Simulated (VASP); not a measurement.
The system is TmIr.

```
Ir Tm
1.0
     3.35300    0.00000    0.00000
     0.00000    3.35300    0.00000
     0.00000    0.00000    3.35300
Ir Tm
1 1
Cartesian
  0.0000 0.0000 0.0000
  1.6765 1.6765 1.6765
```

Base run:

- Program: VASP 6.6.1
- Functional: LDA
- Potentials or basis: VASP PAW PBE potentials, release 64 (Ir, Tm)
- Cutoff: 520 eV
- k mesh: 6 × 6 × 6
- Occupations: fermi-dirac, width 0.05 eV
- Spin: collinear spin, ferromagnetic start
- Starting moments: [0.6, 2.0] μB

Its results: pressure -5.8 GPa; net moment 1.45 μB per cell; site moments Ir +0.02; Tm +1.44 μB.

Task: The run is repeated on the same cell with these changes: functional from LDA to revPBE. What comes out?

Result: Pressure 7.7 GPa; net moment 1.47 μB per cell; site moments Ir -0.08; Tm +1.52 μB.

revPBE binds less tightly than LDA, so the same cell stands under more pressure.

Caveats: the magnetic or orbital state may not be the lowest; the PAW data sets were made with another functional, which shifts forces and pressure a little.

Wall-clock times with 2 atoms in the input: revPBE band structure, 3.2 min; LDA band structure, 3.3 min. They ran on one MPI rank of Intel Xeon Platinum 8488C (Sapphire Rapids). Launch command: `mpirun -np 1 vasp_std > vasp.out`. Each time covers all that its run computed. The hosts were shared with other jobs, which can slow a run.
